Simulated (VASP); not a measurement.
## NbAu2 under changes of volume

One of the cells (17.021 Å³/atom); the others are scaled copies at fixed shape and fractional positions:

```
CELL_PARAMETERS angstrom
4.64053 0.00000 0.00000
-2.32027 4.01882 0.00000
0.00000 0.00000 2.73801
ATOMIC_POSITIONS crystal
Au 0.66667 0.33333 0.50000
Au 0.33333 0.66667 0.50000
Nb 0.00000 0.00000 0.00000
```

```yaml
Program: VASP 6.6.1
Functional: r2SCAN
Potentials_or_basis: VASP PAW PBE potentials, release 64 (Au, Nb_sv)
Cutoff: 520 eV
k_mesh: 7 × 7 × 10
Occupations: fermi-dirac, width 0.05 eV
Spin: no spin polarisation
```

```tsv
volume (Å³/atom)	energy over the lowest point (meV/atom)	pressure (GPa)
15.686	100.44	23.2
16.020	58.65	17.0
16.353	?	?
17.021	0.82	2.3
17.355	0.00	-1.6
17.688	6.72	-5.0
```

**Question.** What does the run at 16.353 Å³/atom give?

**Answer.** Energy over the lowest point 28.99 meV/atom; pressure 11.5 GPa.

Worked out: A Birch-Murnaghan fit of order 3 (a polynomial in V^(-2/3)) to the other rows has its minimum at 17.22 Å³/atom with B0 = V·E''(V) = 196 GPa and B' = 5.1 at fixed shape and positions, which overstates the stiffness. It gives 29.06 meV/atom at 16.353 Å³/atom, against the run's 28.99, and -dE/dV = 11.6 GPa, against 11.5.

Energies are extrapolated to zero smearing.

Caveats: the PAW data sets were made with another functional, which shifts forces and pressure a little.

Run times: 6 timed runs behind this (r2SCAN equation of state; inputs of 3 atoms) took 89 s to 2.2 min of wall time each (median 91 s), on one MPI rank of Intel Xeon 6975P-C (Granite Rapids). Launch command: `mpirun -np 1 vasp_std > vasp.out`. The hosts were shared, so the times are rough.
